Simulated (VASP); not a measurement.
# Ge2Sb2Te5: formation energy of a vacancy on the Ge site, part 3 of 5

Aim: the formation energy and local structure of a vacancy on the Ge site in Ge2Sb2Te5. The start is a computed cell from the Materials Project.

VASP 6.6.1, plane waves and PAW; the level of theory is named at each step.

So far. Step 2 (Relax the host again, on a new basis): The start already met the threshold, so nothing moved. Step 3 (The supercell without the defect): The host is treated as a metal, as its relaxation found a gap under 0.3 eV or none, and only the neutral defect is run.

## Step 4: Reference Ge

This step: PBEsol; plane waves and PAW (Ge) (VASP 6.6.1).

System of this step: Ge. It takes space group Fd-3m (No. 227, cubic). Conventional cell: a = 5.660 Å, b = 5.660 Å, c = 5.660 Å, α = 90.00°, β = 90.00°, γ = 90.00°. Nearest to Ge lie 4 Ge at 2.45 Å.

The reference for Ge is its crystal, relaxed at the cutoff of the large cell.

The input, INCAR:

```
SYSTEM = Ge
PREC = Normal
ENCUT = 300
EDIFF = 1E-05
NELM = 120
ISMEAR = 0
SIGMA = 0.1
LREAL = Auto
ALGO = Fast
GGA = PS
NBANDS = 10
LORBIT = 11
LWAVE = .FALSE.
LCHARG = .FALSE.
KPAR = 4
LASPH = .TRUE.
IBRION = 2
NSW = 25
ISIF = 3
EDIFFG = -0.02
POTIM = 0.4
```

The input, POSCAR:

```
Ge
1.0
    0.0000000000      2.8300000000      2.8300000000
    2.8300000000      0.0000000000      2.8300000000
    2.8300000000      2.8300000000      0.0000000000
Ge
2
Direct
    0.0000000000      0.0000000000      0.0000000000
    0.2500000000      0.2500000000      0.2500000000
```

The input, KPOINTS:

```
Automatic mesh
0
Gamma
8 8 8
0 0 0
```

PAW data sets: Ge (PBE family, release 64).

On the command line:

```
$ mpirun -np 4 vasp_std
```

What it wrote:

```text
[banner, memory and clock lines left out]
running    4 mpi-ranks, on    1 nodes
 distrk:  each k-point on    1 cores,    4 groups
 distr:  one band on    1 cores,    1 groups

 POSCAR found type information on POSCAR Ge
 POSCAR found :  1 types and       2 ions
|                                                                             |
|               ----> ADVICE to this user running VASP <----                  |
|                                                                             |
|     You have a (more or less) 'small supercell' and for smaller cells       |
|     it is recommended to use the reciprocal-space projection scheme!        |
|     The real-space optimization is not efficient for small cells and it     |
|     is also less accurate ...                                               |
|     Therefore, set LREAL=.FALSE. in the INCAR file.                         |
|                                                                             |

 [... a notice as in an earlier step ...]

 LDA part: xc-table for (Slater+PW92), standard interpolation
 POSCAR, INCAR and KPOINTS ok, starting setup
 FFT: planning ... GRIDC
 FFT: planning ... GRID_SOFT
 FFT: planning ... GRID
 WAVECAR not read
 entering main loop
       N       E                     dE             d eps       ncg     rms          rms(c)
DAV:   1     0.630124423968E+01    0.63012E+01   -0.25051E+03   588   0.433E+02
DAV:   2    -0.944096948061E+01   -0.15742E+02   -0.15170E+02   786   0.721E+01
DAV:   3    -0.990648874668E+01   -0.46552E+00   -0.46458E+00   738   0.124E+01
DAV:   4    -0.990786820073E+01   -0.13795E-02   -0.13794E-02   708   0.693E-01
DAV:   5    -0.990787001868E+01   -0.18179E-05   -0.18177E-05   682   0.265E-02    0.312E+00
RMM:   6    -0.982329402068E+01    0.84576E-01   -0.21688E-02   580   0.782E-01    0.189E+00
RMM:   7    -0.977891637221E+01    0.44378E-01   -0.54918E-02   580   0.135E+00    0.118E-01
RMM:   8    -0.977956202996E+01   -0.64566E-03   -0.31050E-03   580   0.401E-01    0.321E-02
RMM:   9    -0.977962604719E+01   -0.64017E-04   -0.38877E-04   580   0.139E-01    0.287E-02
RMM:  10    -0.977963286056E+01   -0.68134E-05   -0.48155E-05   554   0.481E-02
   1 F= -.97796329E+01 E0= -.97793332E+01  d E =-.977963E+01
 curvature:   0.00 expect dE= 0.000E+00 dE for cont linesearch  0.000E+00
 trial: gam= 0.00000 g(F)=  0.142E-46 g(S)=  0.120E-01 ort = 0.000E+00 (trialstep = 0.100E+01)
 search vector abs. value=  0.120E-01
 bond charge predicted
       N       E                     dE             d eps       ncg     rms          rms(c)
DAV:   1    -0.978940859813E+01   -0.97826E-02   -0.16409E-01   634   0.187E+00    0.318E-01
RMM:   2    -0.978570861971E+01    0.37000E-02   -0.22915E-03   580   0.325E-01    0.177E-01
RMM:   3    -0.978384960617E+01    0.18590E-02   -0.24570E-03   580   0.268E-01    0.326E-02
RMM:   4    -0.978386091014E+01   -0.11304E-04   -0.13099E-04   580   0.778E-02    0.220E-02
RMM:   5    -0.978386378047E+01   -0.28703E-05   -0.91758E-06   436   0.192E-02
   2 F= -.97838638E+01 E0= -.97835409E+01  d E =-.423092E-02
 trial-energy change:   -0.004231  1 .order   -0.004402   -0.012041    0.003237
 step:   0.7765(harm=  0.7881)  dis= 0.00000  next Energy=    -9.784228 (dE=-0.459E-02)
 bond charge predicted
       N       E                     dE             d eps       ncg     rms          rms(c)
DAV:   1    -0.978449245676E+01   -0.63155E-03   -0.83163E-03   638   0.427E-01    0.711E-02
RMM:   2    -0.978431364769E+01    0.17881E-03   -0.10759E-04   580   0.721E-02    0.396E-02
RMM:   3    -0.978422557898E+01    0.88069E-04   -0.12047E-04   580   0.594E-02    0.731E-03
RMM:   4    -0.978422605092E+01   -0.47194E-06   -0.64433E-06   384   0.172E-02
   3 F= -.97842261E+01 E0= -.97839160E+01  d E =-.459319E-02
 curvature:  -0.39 expect dE=-0.378E-07 dE for cont linesearch -0.378E-07
 trial: gam=-0.00282 g(F)=  0.124E-46 g(S)=  0.962E-07 ort = 0.340E-04 (trialstep = 0.955E+00)
 search vector abs. value=  0.101E-09
 reached required accuracy - stopping structural energy minimisation
```

The job ended after 3 s (4 MPI ranks of Intel Xeon 6975P-C (Granite Rapids), shared host; peak memory 0.45 GiB).

Parts of OUTCAR (step 4):

```text
  LATTYP: Found a face centered cubic cell.
 ALAT       =     5.6600000000

 Subroutine GETGRP returns: Found 48 space group operations
 (whereof 24 operations were pure point group operations)

The static configuration has the point symmetry T_d .
 The point group associated with its full space group is O_h .

 Found     29 irreducible k-points:

   k-points           NKPTS =     29   k-points in BZ     NKDIM =     29   number of bands    NBANDS=     10

   dimension x,y,z NGX =    18 NGY =   18 NGZ =   18
   dimension x,y,z NGXF=    36 NGYF=   36 NGZF=   36

   ENCUT  =  300.0 eV  22.05 Ry    4.70 a.u.   5.65  5.65  5.65*2*pi/ulx,y,z

   NELECT =       8.0000    total number of electrons

 E-fermi :   3.4535

 k-point     1 :       0.0000    0.0000    0.0000
  band No.  band energies     occupation
      1      -9.1757      2.00000
      2       3.2949      1.97506
      3       3.4616      0.90822
      4       3.4616      0.90822
      5       3.4616      0.90821
      6       5.9692      0.00000
      7       5.9692      0.00000
      8       5.9692      0.00000
      9       9.6186      0.00000
     10      12.6743      0.00000

 k-point     2 :       0.1250    0.0000    0.0000
  band No.  band energies     occupation
      1      -8.9894      2.00000
      2       1.0659      2.00000
      3       3.1316      1.99999
      4       3.1316      1.99999
      5       4.3794      0.00000
      6       6.4091      0.00000
      7       6.4091      0.00000
      8       6.8428      0.00000
      9      10.5587      0.00000
    ...

  Total        0.0012892      0.0012892      0.0012892      0.0000000      0.0000000     -0.0000000
  in kB        0.0446451      0.0446451      0.0446451      0.0000000      0.0000000     -0.0000000
  external PRESSURE =       0.0446451 kB  Pullay stress =       0.0000000 kB

  energy-cutoff  :      300.00
  volume of cell :       46.27
      direct lattice vectors                 reciprocal lattice vectors
    -0.000000000  2.849338437  2.849338437    -0.175479330  0.175479330  0.175479330
     2.849338437 -0.000000000  2.849338437     0.175479330 -0.175479330  0.175479330
     2.849338437  2.849338437  0.000000000     0.175479330  0.175479330 -0.175479330

 POSITION                                       TOTAL-FORCE (eV/Angst)
 -----------------------------------------------------------------------------------
      0.00000      0.00000      0.00000         0.000000      0.000000      0.000000
      1.42467      1.42467      1.42467        -0.000000     -0.000000     -0.000000
 -----------------------------------------------------------------------------------
    total drift:                               -0.000000     -0.000000     -0.000000

  FREE ENERGIE OF THE ION-ELECTRON SYSTEM (eV)
  ---------------------------------------------------
  free  energy   TOTEN  =        -9.7842260509 eV

  energy  without entropy=       -9.7836060478  energy(sigma->0) =       -9.78391605

 total charge
# of ion       s       p       d       tot
------------------------------------------
    1        1.137   1.239   0.058   2.434
    2        1.137   1.239   0.058   2.434
--------------------------------------------------
tot          2.273   2.477   0.117   4.867

[... 1 part as in an earlier step ...]

[... 7 further parts left out ...]
```

CONTCAR:

```
Ge
   1.00000000000000
    -0.0000000000000000    2.8493384368854806    2.8493384368854806
     2.8493384368854806   -0.0000000000000000    2.8493384368854806
     2.8493384368854806    2.8493384368854806    0.0000000000000000
  Ge
     2
Direct
     0.0000000000000000    0.0000000000000000    0.0000000000000000
     0.2500000000000000    0.2500000000000000    0.2500000000000000
```

The k-mesh is coarse for a metal. The run keeps the 48 symmetry operations of its start, so it cannot find a distortion of lower symmetry.

Step by step:

| step | energy less that of the first step (eV) | largest force (eV/Å) | pressure (GPa) | volume (Å³) |
| --- | --- | --- | --- | --- |
| 1 | 0.0000 | 0.0000 | 1.61 | 45.33 |
| 2 | -0.0042 | 0.0000 | -0.42 | 46.54 |
| 3 | -0.0046 | 0.0000 | 0.00 | 46.27 |

| conventional cell, symmetrised | before | after | change |
| --- | --- | --- | --- |
| a (Å) | 5.660 | 5.699 | +0.7 % |
| b (Å) | 5.660 | 5.699 | +0.7 % |
| c (Å) | 5.660 | 5.699 | +0.7 % |
| volume (Å³/atom) | 22.67 | 23.13 | +2.1 % |

Final coordinates:

```xyz
2
Lattice="0.0000 2.8493 2.8493 2.8493 0.0000 2.8493 2.8493 2.8493 0.0000" Properties=species:S:1:pos:R:3 pbc="T T T"
Ge    0.0000    0.0000    0.0000
Ge    1.4247    1.4247    1.4247
```

This step gave:

```
electronic cycles                               : 19
electrons                                       : 8
free energy (TOTEN)                             : -9.784 eV
energy at zero smearing                         : -9.784 eV
Fermi energy                                    : 3.454 eV
labelled metallic, from the levels on this mesh : yes
```

The run ended after 3 ionic steps, 0.005 eV below its first step, once forces and stress met EDIFFG = -0.02.

Semilocal functionals make gaps too small and can close small ones, so a metal at this level may be a semiconductor in fact.

Energy at zero smearing: -9.78392 eV.

(Part 3 of 5 ends here.)

[Lines on the potential files, build, host, timing and source positions are cut from VASP's logs without a mark.]

[Logs are printed without paths, hosts, clocks, repeated set-up lines and the standing remarks that a program may print on its own settings, such as how far it seeks lower states.]

[Hosts, paths, dates, database ids (printed as entryN), source tags and the programs' standing remarks are cut or masked in the printed files.]

[In band tables of VASP the shares of atoms and orbitals are scaled to a sum of 1 inside the atoms' spheres.]

[Runs that stopped without an error message from VASP are left out.]
